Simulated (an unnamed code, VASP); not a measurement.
# TiS2 in two plane-wave programs, part 2 of 2

Aim: how closely do two programs agree when they are given the same cell, functional and k mesh? The cell is taken from a series of runs on this material, whose earlier steps may have relaxed, scaled, displaced or heated it; both programs get it as it stands.

VASP 6.6.1 and the unnamed code.

So far: The starting structure; VASP: zone-centre phonons, PBE with D3(BJ).

**3. The unnamed code: zone-centre phonons, PBE with D3(BJ)**

Level of this step: the unnamed code beside VASP: Kohn-Sham DFT, plane waves, PBE with D3(BJ) (unnamed code).

The unnamed code runs on its PAW soft_1 files.

The same cell, functional, mesh and smearing now go to the unnamed code, which takes its cutoff from its data sets.

The input, input.yaml:

```yaml
crystal:
  lattice:
    - [3.226135803, 0.0, 0.0]
    - [-1.6130679015, 2.7939155615, 0.0]
    - [0.0, 0.0, 5.6205591575]
  atoms:
    - { symbol: S, position: [0.3333333333, 0.6666666667, 0.2640673756] }
    - { symbol: S, position: [0.6666666667, 0.3333333333, 0.7359326244] }
    - { symbol: Ti, position: [0.0, 0.0, 0.0] }
kpoints:
  mp_grid: { grid: [15, 15, 8] }
hamiltonian:
  xc: pbe
  dispersion: d3bj
  pseudopotentials: { kind: paw, paw: { folder: soft_1 } }
scf:
  occupations: { method: methfessel_paxton, width: 0.2 }
output:
  eigenvalues: true
phonons:
  method: dfpt
```

Launch:

```
$ dft run input.yaml --threads 4 --pin off --max-ram 10240MiB --backend cpu --events-out ev --progress --plain --runs-dir out
```

Numbers of over 12 decimals in the logs are rounded to 6 here.

Log:

```text
Engine: dft, x86_64-unknown-linux-gnu
Pseudopotentials: kind: paw
Pseudopotential: S, paw, valence charge 6, recommended cutoff 420 eV (normal), soft_1/S.paw
Pseudopotential: Ti, paw, valence charge 12, recommended cutoff 420 eV (normal), soft_1/Ti.paw
Functional definition: PBE
  parameter kappa = 0.804
  parameter beta = 0.066725
  exchange = pbe_x(kappa = kappa, mu = beta*pi^2/3)
  correlation = pbe_c(beta = beta)
Crystal: 3 atoms, lattice volume = 50.661 Å³
Basis set: ecut = 420 eV, 991 PW (Γ), exchange–correlation on 48×48×80 points (8 copies of the dense FFT grid, shifted against one another)
Bands: 16, of which v1, the nominal top of the filled ones, is band 12 counted from 1 (11 counted from 0)
Symmetry: 12 space group operations
k-points: 488 of 1800 (irreducible under 2 space group operations, time reversal used)
Non-local potential: S, projectors of the file, l = 0: 2, l = 1: 2, l = 2: 1
Non-local potential: Ti, projectors of the file, l = 0: 3, l = 1: 2, l = 2: 3, l = 3: 1
PAW form: soft (Blöchl's): semilocal exchange-correlation on the pseudo side does not see the compensation charge
PAW one-centre angular grid: S, 110 points (default); XC on 64 Gauss nodes
PAW one-centre angular grid: Ti, 590 points (default); XC on 64 Gauss nodes
Initial density: superposition of atomic densities (chi_scale 0.1, normalization cell, long waves kept (reshape's long-wave potential 0.07 eV rms))
Initial wavefunctions: pseudopotential atomic-orbital guess
Functional: x = pbe(κ = 0.804, μ = 0.219515), c = pbe(β = 0.066725)
SCF iter   1: F=—  HF=-4311.394092 eV  |F-HF|=—  |Δ(HF+E_count)|=         —  Δρ=1.19e-1  dr2=2.31e1  ethr=3.10e-3  ⟨swp⟩=5.4  Hψ=42111  notcnv=0
preconditioner: auto → Kerker (q_TF=auto, 2.409 Å⁻¹)  [metal: Δε(μ)=0.015 eV  Ē_g=6.727 eV  σ=0.200 eV  W_gap=0.06  n_scr=10 (ndim 8)  ℏωp=20.9 eV  f_vac=0.000  D(μ)=1.27/eV (n_scr^D=2)]
SCF iter   2: F=—  HF=-4309.744037 eV  |F-HF|=—  |Δ(HF+E_count)|=    1.65e0  S|Δr|=    0.00e0  Δρ=6.20e-2  dr2=7.70e0  ethr=3.10e-3  ⟨swp⟩=2.9  Hψ=14606  notcnv=0
SCF iter   3: F=—  HF=-4308.782509 eV  |F-HF|=—  |Δ(HF+E_count)|=   9.62e-1  S|Δr|=    0.00e0  Δρ=1.30e-2  dr2=3.00e-1  ethr=3.10e-3  ⟨swp⟩=3.4  Hψ=14255  notcnv=0
SCF iter   4: F=—  HF=-4308.742861 eV  |F-HF|=—  |Δ(HF+E_count)|=   3.96e-2  S|Δr|=    0.00e0  Δρ=4.50e-3  dr2=1.42e-2  ethr=1.25e-3  ⟨swp⟩=1.8  Hψ=11903  notcnv=0
SCF iter   5: F=—  HF=-4308.744045 eV  |F-HF|=—  |Δ(HF+E_count)|=   1.18e-3  S|Δr|=    0.00e0  Δρ=1.97e-3  dr2=2.74e-3  ethr=5.91e-5  ⟨swp⟩=2.1  Hψ=11119  notcnv=0
SCF iter   6: F=—  HF=-4308.744542 eV  |F-HF|=—  |Δ(HF+E_count)|=   4.97e-4  S|Δr|=    0.00e0  Δρ=6.15e-4  dr2=2.61e-4  ethr=1.14e-5  ⟨swp⟩=2.4  Hψ=11254  notcnv=0
SCF iter   7: F=—  HF=-4308.744570 eV  |F-HF|=—  |Δ(HF+E_count)|=   2.76e-5  S|Δr|=    0.00e0  Δρ=1.07e-4  dr2=9.30e-6  ethr=1.09e-6  ⟨swp⟩=2.5  Hψ=13312  notcnv=0
SCF iter   8: F=—  HF=-4308.744573 eV  |F-HF|=—  |Δ(HF+E_count)|=   3.74e-6  S|Δr|=    0.00e0  Δρ=1.98e-5  dr2=2.37e-7  ethr=3.87e-8  ⟨swp⟩=2.1  Hψ=11273  notcnv=0
SCF iter   9: F=—  HF=-4308.744573 eV  |F-HF|=—  |Δ(HF+E_count)|=   1.58e-7  S|Δr|=    0.00e0  Δρ=8.75e-6  dr2=5.44e-8  ethr=9.88e-10  ⟨swp⟩=2.1  Hψ=11829  notcnv=0
SCF iter  10: F=—  HF=-4308.744573 eV  |F-HF|=—  |Δ(HF+E_count)|=  1.66e-10  S|Δr|=    0.00e0  Δρ=1.08e-6  dr2=5.65e-10  ethr=2.27e-10  ⟨swp⟩=2.7  Hψ=11675  notcnv=0
SCF iter  11: F=—  HF=-4308.744573 eV  |F-HF|=—  |Δ(HF+E_count)|=  7.37e-10  S|Δr|=    0.00e0  Δρ=2.99e-7  dr2=4.31e-11  ethr=2.36e-12  ⟨swp⟩=2.3  Hψ=14104  notcnv=0
SCF iter  12: F=-4308.744573 eV  HF=-4308.744573 eV  |F-HF|=1.82e-12  |Δ(HF+E_count)|=  3.64e-11  S|Δr|=    0.00e0  Δρ=6.38e-8  dr2=2.34e-12  ethr=1.00e-12  ⟨swp⟩=7.2  Hψ=37772  notcnv=0
the search or the solves at the SCF's close seem to have found levels that the self-consistency loop had missed (the run counts 8). By its estimate they hold under 1e-12 electrons; where the run keeps them, the occupations were computed again with them
SCF 1 converged in 12 iterations: F = -4308.744573 eV  dr2 = 2.34e-12
  greatest PAW one-centre occupation: 0.999 electrons in one spin orbital (limit 2), on the Ti atom at site 2 (counted from 0), in its partial waves of l = 0
DFPT response loops at Γ: preconditioner auto → Kerker (q_TF=auto, 2.409 Å⁻¹) (partly filled bands, converged f_vac=0.001); β = 1.00, the filter's whole step (`scf.mixing.beta` (0.50) is not read by the response loops under this deck's `scf.mixing.preconditioner`; to damp them name `kerker` or `kerker_dos`, under which they read `scf.mixing.beta`, and type it under 1.00, their step now; both keys bind the ground state too); Broyden in place of MSR1
SCF converged after 12 iterations
Stability not checked: this state was not tested for a lower state beside it, because cold or Methfessel-Paxton smearing, or corrected tetrahedra, fill the levels in a way that the test cannot read (fill_not_monotonic; see scf.lower_state_search)
Free energy (F): -4308.744573 eV
Harris-Foulkes:  -4308.744573 eV  (|F-HF|=1.82e-12)
Internal energy: -4308.744739 eV  (E = F + TS)
E sigma→0 (E₀):  -4308.744615 eV
Entropy (-TS):   0.000166 eV (0.055 meV/atom)
Fermi energy:    9.490980 eV
Step filling:    the computed levels leave a gap of 0.0000 eV = 0.0 smearing widths at the electron count; against every level under it full and every level over it empty, smearing changes F+E_penalty+E_count by -0.061 meV and its σ→0 estimate by -0.103 meV
--- Per-component energies (eV) ---
  E_band       = -173.594775
  E_kinetic    = 494.879322
  E_local      = -1515.577563  (includes V_loc(G=0)·N_el)
  E_nonlocal   = 128.951389
  E_hartree    = 611.745498
  E_xc         = -295.972689
  E_vxc        = -313.617141  (∫ρ·V_xc dr)
  E_paw        = -2258.497969  (= ΣΔE_a)
  E_vpaw       = -191.721708  (= ΣTr[D̂ρ^β])
  E_aug_tail   = -0.000078  (compensation charges beyond the density's cutoff)
  E_ewald      = -1472.960757
  E_disp       = -1.311892  (pairwise vdW)
  E_smearing   = 0.000166  (= −TS)
  E_closure    = 0.000000  (closes the sum)
  Σ components = -4308.744573   (vs F -4308.744573, Δ=0.00e0)
--- Band table (eV; the first three rows and the last of 488) ---
  k-point 0: bands = [... 8 lower, 7.0831, 9.4845, 10.0665, 10.0665, 10.1644, 10.2868, 10.2868, 13.2086]
  k-point 1: bands = [... 8 lower, 7.0917, 8.9176, 10.0250, 10.0250, 10.2841, 10.2841, 10.5277, 13.2724]
  k-point 2: bands = [... 8 lower, 7.1131, 7.9897, 9.9305, 9.9305, 10.2757, 10.2757, 10.8988, 13.4256]
  k-point 487: bands = [... 8 lower, 5.9585, 6.4481, 6.7353, 7.6021, 10.7502, 11.3122, 11.9331, 12.6798]
--- Phonons (Γ-DFPT): 4 representative perturbations + reference, on 488 of 1800 k-points (Σ response iterations 12) ---
  k mesh reduced under 2 symmetry operations, with k and −k counted as one. Each operation leaves every solved perturbation unchanged. A smaller set is not used because it would not reduce the number of displacements times k-points to solve
  ASR residual: 1.252e-5 → 0.000e0 eV/Å²; symmetrization residual: 7.018e-6 eV/Å²
  pairwise dispersion correction: d3bj (s6 = 1.0, s8 = 0.7875, a1 = 0.4289, a2_bohr = 4.4407), with the weights of each atom's references fixed at the reference crystal's, and the forces and stress that the weights' published response gives there kept as a pressure on the atom's counted neighbours (hamiltonian.dispersion)
  ASR residual per site (eV/Å²): 1.25e-5 1.25e-5 1.21e-5
  Γ frequencies (cm⁻¹): 0.00 0.00 0.00 190.71 190.71 244.40 244.40 357.15 408.81
  non-analytic LO–TO correction: not included (Born effective charges unavailable; polar crystals: no LO–TO splitting at Γ)
```

Elapsed: 96 s, on 4 threads of Intel Xeon at 2.50GHz (Skylake/Cascade Lake), shared host; peak memory 1.4 GiB.

In the SCF lines HF is the Harris–Foulkes energy and dr2 the Hartree energy of the density residual, in eV; the loop may stop once dr2 is under the threshold and the program's other checks hold. Hψ counts applications of the Hamiltonian.

**4. Differences**

Known differences besides the potentials themselves: the cutoff is 420 eV in the unnamed code and 500 eV in VASP; the unnamed code takes the dispersion share of the force constants at frozen C6 weights, VASP differentiates the full forces; VASP uses finite displacements, the unnamed code perturbation theory. Total energies have different zeros and are not compared.

Both answers:

| quantity | unnamed code | VASP | difference |
| --- | --- | --- | --- |
| optical mode 1 to 2 (cm⁻¹) | 190.7 | 191.4 | -0.35 % |
| optical mode 3 to 4 (cm⁻¹) | 244.4 | 244.6 | -0.08 % |
| optical mode 5 (cm⁻¹) | 357.1 | 357.1 | +0.02 % |
| optical mode 6 (cm⁻¹) | 408.8 | 409.9 | -0.26 % |

Modes are paired by rising frequency, not by their patterns, so a pair may set unlike modes beside each other; they are those without the splitting of longitudinal modes.

**5. What came out**

```json
{
  "r.m.s. difference of the optical zone-centre modes, each program's sorted by frequency (zone-centre phonons, PBE with D3(BJ))": "0.59 cm⁻¹"
}
```

The r.m.s. difference of the optical zone-centre modes, each program's sorted by frequency is 0.59 cm⁻¹ (zone-centre phonons, PBE with D3(BJ)). Such differences can come from data sets, numerical settings and the points named under the comparisons, not from the functional's error against experiment.

[Lines on the potential files, build, host, timing and source positions are cut from VASP's logs without a mark.]

[Logs are printed without paths, hosts, clocks, repeated set-up lines and the standing remarks that a program may print on its own settings, such as how far it seeks lower states.]

[Hosts, paths, dates, database ids (printed as entryN), source tags and the programs' standing remarks are cut or masked in the printed files.]

[VASP runs that did not converge can be left out without a line of their own.]
